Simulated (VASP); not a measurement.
# KCaF3 (R-3m) in VASP: notebook, part 2 of 2

VASP 6.6.1.

### 5 Single point, PBEsol

The input, INCAR:

```
PREC     = Accurate       # precision mode
ENCUT    = 520            # plane-wave cutoff, eV
EDIFF    = 1E-7           # SCF threshold, eV
ISMEAR   = 0              # smearing method
SIGMA    = 0.05           # smearing width, eV
LREAL    = F              # projectors in reciprocal space
LASPH    = T              # aspherical terms in the spheres
NELM     = 100            # most SCF steps
ALGO     = Normal         # electronic algorithm
ISIF     = 2              # what is computed and relaxed
LWAVE    = F              # write WAVECAR
LCHARG   = F              # write CHGCAR
GGA      = PS             # functional
NBANDS   = 28             # bands
```

The input, KPOINTS:

```
Automatic mesh
0
Gamma
  6 6 6
```

The input, POSCAR:

```
KCaF3
1.0
    4.5429579978      0.5462207563      0.5462207563
    0.5462207563      4.5429579978      0.5462207563
    0.5462207563      0.5462207563      4.5429579978
K Ca F
1 1 3
Direct
    0.5000000000      0.5000000000      0.5000000000
    0.0000000000      0.0000000000      0.0000000000
    0.0000000000      0.5000000000      0.0000000000
    0.0000000000      0.0000000000      0.5000000000
    0.5000000000      0.0000000000      0.0000000000
```

Potentials or basis: VASP PAW PBE potentials, release 64 (K_sv, Ca_sv, F).

Launch:

```console
> cat potpaw_PBE.64/K_sv/POTCAR potpaw_PBE.64/Ca_sv/POTCAR potpaw_PBE.64/F/POTCAR > POTCAR
> mpirun -np 1 vasp_std > vasp.out
```

OUTCAR:

```text
PREC = Accurate
   ENCUT = 520
   EDIFF = 1E-7
   ISMEAR = 0
   LREAL = F
   LASPH = T
   NELM = 100
   ISIF = 2
   GGA = PS

 ion  position               nearest neighbor table
   1  0.500  0.500  0.500-   3 2.83   5 2.83   4 2.83   5 2.83   3 2.83   4 2.83
   2  0.000  0.000  0.000-   3 2.30   4 2.30   5 2.30   4 2.30   3 2.30   5 2.30
   3  0.000  0.500  0.000-   2 2.30   2 2.30   1 2.83   1 2.83
   4  0.000  0.000  0.500-   2 2.30   2 2.30   1 2.83   1 2.83
   5  0.500  0.000  0.000-   2 2.30   2 2.30   1 2.83   1 2.83

  LATTYP: Found a trigonal (rhomboedric) cell.
 ALAT       =     4.6081646671
 COS(alpha) =     0.2477620922

  Lattice vectors:

 A1 = (   4.5429579978,   0.5462207563,   0.5462207563)
 A2 = (   0.5462207563,   4.5429579978,   0.5462207563)
 A3 = (   0.5462207563,   0.5462207563,   4.5429579978)

Analysis of symmetry for initial positions (statically):
=====================================================================
 Subroutine PRICEL returns:
 Original cell was already a primitive cell.

 Routine SETGRP: Setting up the symmetry group for a
 trigonal (rhombohedral) supercell.

 Subroutine GETGRP returns: Found 12 space group operations
 (whereof 12 operations were pure point group operations)
 out of a pool of 12 trial point group operations.

The static configuration has the point symmetry D_3d.

Analysis of symmetry for dynamics (positions and initial velocities):
=====================================================================
 Subroutine PRICEL returns:
 Original cell was already a primitive cell.

 Routine SETGRP: Setting up the symmetry group for a
 trigonal (rhombohedral) supercell.

 Subroutine GETGRP returns: Found 12 space group operations
 (whereof 12 operations were pure point group operations)
 out of a pool of 12 trial point group operations.

The dynamic configuration has the point symmetry D_3d.

 Subroutine INISYM returns: Found 12 space group operations
 (whereof 12 operations are pure point group operations),
 and found     1 'primitive' translations

----------------------------------------------------------------------------------------

                                     Primitive cell

  volume of cell :      90.0194

  direct lattice vectors                    reciprocal lattice vectors
     4.542957998  0.546220756  0.546220756     0.225952629 -0.024251460 -0.024251460
     0.546220756  4.542957998  0.546220756    -0.024251460  0.225952629 -0.024251460
     0.546220756  0.546220756  4.542957998    -0.024251460 -0.024251460  0.225952629

  length of vectors
     4.608164667  4.608164667  4.608164667     0.228540712  0.228540712  0.228540712

  position of ions in fractional coordinates (direct lattice)
     0.500000000  0.500000000  0.500000000
     0.000000000  0.000000000  0.000000000
     1.000000000  0.500000000  1.000000000
     1.000000000  1.000000000  0.500000000
     0.500000000  1.000000000  1.000000000

  ion indices of the primitive-cell ions
   primitive index   ion index
                 1           1
                 2           2
                 3           3
                 4           4
                 5           5

[... 25 lines left out ...]

 Following reciprocal coordinates:
            Coordinates               Weight
  0.000000  0.000000  0.000000      1.000000
  0.166667  0.000000  0.000000      6.000000
  0.333333  0.000000  0.000000      6.000000
  0.500000  0.000000  0.000000      3.000000
  0.166667  0.166667  0.000000      6.000000
  0.333333  0.166667  0.000000     12.000000
[... 16 lines left out ...]
  0.500000  0.500000  0.166667      6.000000
 -0.333333  0.500000  0.166667     12.000000
 [... further k-points ...]
   k-points           NKPTS =     32   k-points in BZ     NKDIM =     32   number of bands    NBANDS=     28
   number of dos      NEDOS =    301   number of ions     NIONS =      5
   total plane-waves  NPLWV =  46656
   dimension x,y,z NGX =    36 NGY =   36 NGZ =   36
   dimension x,y,z NGXF=    72 NGYF=   72 NGZF=   72
   ions per type =               1   1   3
   NGX,Y,Z   is equivalent  to a cutoff of  12.99, 12.99, 12.99 a.u.
   NGXF,Y,Z  is equivalent  to a cutoff of  25.97, 25.97, 25.97 a.u.
 SYSTEM =  unknown system
   PREC   = accura    normal or accurate (medium, high low for compatibility)
   ISTART =      0    job   : 0-new  1-cont  2-samecut
   ICHARG =      2    charge: 1-file 2-atom 10-const
   ISPIN  =      1    spin polarized calculation?
   LNONCOLLINEAR =      F non collinear calculations
   LSORBIT =      F    spin-orbit coupling
   LASPH  =      T    aspherical Exc in radial PAW
   ENCUT  =  520.0 eV  38.22 Ry    6.18 a.u.   8.57  8.57  8.57*2*pi/ulx,y,z
   NELM   =    100;   NELMIN=  2; NELMDL= -5     # of ELM steps
   EDIFF  = 0.1E-06   stopping-criterion for ELM
   LREAL  =      F    real-space projection
   EDIFFG = 0.1E-05   stopping-criterion for IOM
   NSW    =      0    number of steps for IOM
   IBRION =     -1    ionic relax: 0-MD 1-quasi-New 2-CG
   NFREE  =      0    steps in history (QN), initial steepest desc. (CG)
   ISIF   =      2    stress and relaxation
   ISYM   =      2    0-nonsym 1-usesym 2-fastsym
   POTIM  = 0.5000    time-step for ionic-motion
   TEBEG  =    0.0;   TEEND  =   0.0 temperature during run
   PSTRESS=    0.0 pullay stress
   NELECT =      40.0000    total number of electrons
   NUPDOWN=      -1.0000    fix difference up-down
   EMIN   =  10.00;   EMAX   =-10.00  energy-range for DOS
   EFERMI =   0.00;   METHOD = LEGACY
   ISMEAR =     0;   SIGMA  =   0.05  broadening in eV -4-tet -1-fermi 0-gaus
   EFERMI_NEDOS =   21; number of points for ismear=-14 and -15
   IALGO  =     38    algorithm
   IMIX   =      4    mixing-type and parameters
     AMIX     =   0.40;   BMIX     =  1.00
     AMIX_MAG =   1.60;   BMIX_MAG =  1.00
  volume/ion in A,a.u.               =      18.00       121.50
  Fermi-wavevector in a.u.,A,eV,Ry     =   1.249250  2.360741 21.233616  1.560627
  Thomas-Fermi vector in A             =   2.383300
   LORBIT       =      0    0 simple, 1 ext, 2 COOP (PROOUT), +10 PAW based schemes
   GGA     = PS    functional components
   LHFCALC =     F    Hartree Fock is set to
   AEXX    =    0.0000 exact exchange contribution
   IVDW    =     0    specifies the selected vdW correction
   LEPSILON=     F    determine dielectric tensor
   LRPA    =     F    only Hartree local field effects (RPA)
 non-spin polarized calculation
 Gauss-broadening in eV      SIGMA  =   0.05
  energy-cutoff  :      520.00
  volume of cell :       90.02
 maximum number of plane-waves:      2457
 NGX is ok and might be reduce to    36
   NGX = 17   NGY = 17   NGZ = 17

 number of electron      39.9999962 magnetization

 Free energy of the ion-electron system (eV)
  ---------------------------------------------------
  ext. energy  EPLUGINS =         0.00000000
  ---------------------------------------------------
  free energy    TOTEN  =       -25.52740270 eV

  energy without entropy =      -25.52740270  energy(sigma->0) =      -25.52740270

 E-fermi :  -1.7779     XC(G=0):  -8.5947

 val. band max:       -2.0262559341   @ k =   0.5000   0.5000   0.5000
 cond. band min:       2.9828407113   @ k =   0.0000   0.0000   0.0000
 fundamental gap:      5.0090966453
 Fermi energy:        -1.7778530970

 k-point     1 :       0.0000    0.0000    0.0000
  band No.  band energies     occupation
      1     -38.5723      2.00000
      2     -29.0398      2.00000
      3     -21.5558      2.00000
      4     -21.2856      2.00000
      5     -21.2856      2.00000
      6     -19.8077      2.00000
[... 733 lines left out ...]
     27       8.4810      0.00000
     28       8.8985      0.00000

 [... further k-points ...]

------------------------ aborting loop because EDIFF is reached ----------------------------------------

  FORCE on cell =-STRESS in cart. coord.  units (eV):
  Direction    XX          YY          ZZ          XY          YZ          ZX
  --------------------------------------------------------------------------------------
  -------------------------------------------------------------------------------------
  Total       -1.7563847     -1.7563847     -1.7563847     -2.2637038     -2.2637038     -2.2637038
  in kB      -31.2603859    -31.2603859    -31.2603859    -40.2897231    -40.2897231    -40.2897231
  external PRESSURE =     -31.2603859 kB  Pullay stress =       0.0000000 kB

 VOLUME and BASIS-vectors are now :
 -----------------------------------------------------------------------------
  energy-cutoff  :      520.00
  volume of cell :       90.02
      direct lattice vectors                 reciprocal lattice vectors
     4.542957998  0.546220756  0.546220756     0.225952629 -0.024251460 -0.024251460
     0.546220756  4.542957998  0.546220756    -0.024251460  0.225952629 -0.024251460
     0.546220756  0.546220756  4.542957998    -0.024251460 -0.024251460  0.225952629

 POSITION                                       TOTAL-FORCE (eV/Angst)
 -----------------------------------------------------------------------------------
      2.81770      2.81770      2.81770        -0.000000      0.000000     -0.000000
      0.00000      0.00000      0.00000         0.000000     -0.000000      0.000000
      0.27311      2.27148      0.27311        -0.000000     -0.000000      0.000000
      0.27311      0.27311      2.27148         0.000000      0.000000      0.000000
      2.27148      0.27311      0.27311         0.000000      0.000000      0.000000
 -----------------------------------------------------------------------------------
    total drift:                                0.000000      0.000000     -0.000000

  FREE ENERGIE OF THE ION-ELECTRON SYSTEM (eV)
  ---------------------------------------------------
  free  energy   TOTEN  =       -25.5274026997 eV

  energy  without entropy=      -25.5274026997  energy(sigma->0) =      -25.52740270
```

Wall time 52 s (1 thread of AMD EPYC 9R45 (Zen 5), shared host); peak memory 0.22 GiB.

What came out:

* Free energy: -25.5274 eV
* Pressure: -3.1 GPa
* Band gap on the k mesh: 5.01 eV (least direct gap 5.02 eV)

Levels at points of the mesh, in eV from the valence-band top:
```tsv
k point	band 16	band 17	band 18	band 19	band 20	band 21	band 22	band 23	band 24	band 25
(0.00, 0.00, 0.00)	-0.97	-0.97	-0.39	-0.01	-0.01	5.01	6.95	6.95	8.83	8.86
(0.50, 0.00, 0.00)	-1.02	-0.98	-0.89	-0.85	-0.09	7.09	7.26	8.16	8.33	8.84
(0.50, 0.50, 0.00)	-1.10	-0.96	-0.92	-0.77	-0.07	7.52	7.95	7.98	8.86	9.39
(0.50, 0.50, 0.50)	-1.45	-1.45	-0.31	0.00	0.00	8.09	8.54	8.54	9.15	9.15
```

Caveat: the cell stands under tension; the PAW data sets were made with another functional, which shifts forces and pressure a little.

### 6 The runs side by side

```csv
cell,gap on the mesh (eV),pressure (GPa)
"a = 4.890 Å, angles 109.5°, 5 atoms",4.16,-3.0
"a = 5.031 Å, angles 60.0°, 5 atoms",1.91,-1.2
"a = 4.590 Å, angles 101.4°, 5 atoms",5.39,-3.3
"a = 4.608 Å, angles 75.7°, 5 atoms",5.01,-3.1
```

Alike in all rows: task single point; level PBEsol; potentials or basis VASP PAW PBE potentials, release 64 (K_sv, Ca_sv, F); no spin polarisation; k mesh 6 × 6 × 6; cutoff (eV) 520; smearing gaussian 0.05 eV.

Caveats: the PAW data sets were made with another functional, which shifts forces and pressure a little; the cell stands under tension (at least some runs).

Total energies depend on the potentials used, so only differences within one code and one set of settings carry meaning.
